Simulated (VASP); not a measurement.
# TlBi under changes of volume

One of the cells (32.437 Å³/atom); the others are scaled copies at fixed shape and fractional positions:

```
Bi Tl
1.0
     4.01814    0.00000    0.00000
     0.00000    4.01814    0.00000
     0.00000    0.00000    4.01814
Bi Tl
1 1
Direct
  0.50000 0.50000 0.50000
  0.00000 0.00000 0.00000
```

The cell comes from a database or a generator and needn't be the stable form of this composition.

- Program: VASP 6.6.1
- Functional: PBE
- Potentials or basis: VASP PAW PBE potentials, release 64 (Bi_d, Tl_d)
- Cutoff: 520 eV
- k mesh: 7 × 7 × 7
- Occupations: fermi-dirac, width 0.05 eV
- Spin: no spin polarisation

| volume (Å³/atom) | energy over the lowest point (meV/atom) | pressure (GPa) |
| --- | --- | --- |
| 29.893 | 12.15 | 2.3 |
| 30.529 | 4.22 | 1.4 |
| 31.165 | 0.00 | 0.5 |
| 32.437 | 1.02 | -0.9 |
| 33.073 | 5.50 | -1.5 |
| 33.710 | ? | ? |

Problem. What does the run at 33.710 Å³/atom give?

Solution. Energy over the lowest point 12.16 meV/atom; pressure -2.0 GPa.

Worked out: A Birch-Murnaghan fit of order 3 (a polynomial in V^(-2/3)) to the other rows has its minimum at 31.68 Å³/atom with B0 = V·E''(V) = 37 GPa and B' = 5.4. It gives 12.23 meV/atom at 33.710 Å³/atom, against the run's 12.16, and -dE/dV = -1.9 GPa, against -2.0.

Energies are extrapolated to zero smearing.

Time and hardware: 6 timed runs behind this (PBE equation of state; inputs of 2 atoms) took 26 to 32 s of wall time each (median 27 s), on one MPI rank of AMD EPYC 7R13 (Zen 3). Launch command: `mpirun -np 1 vasp_std > vasp.out`. The hosts were shared, so the times are rough.
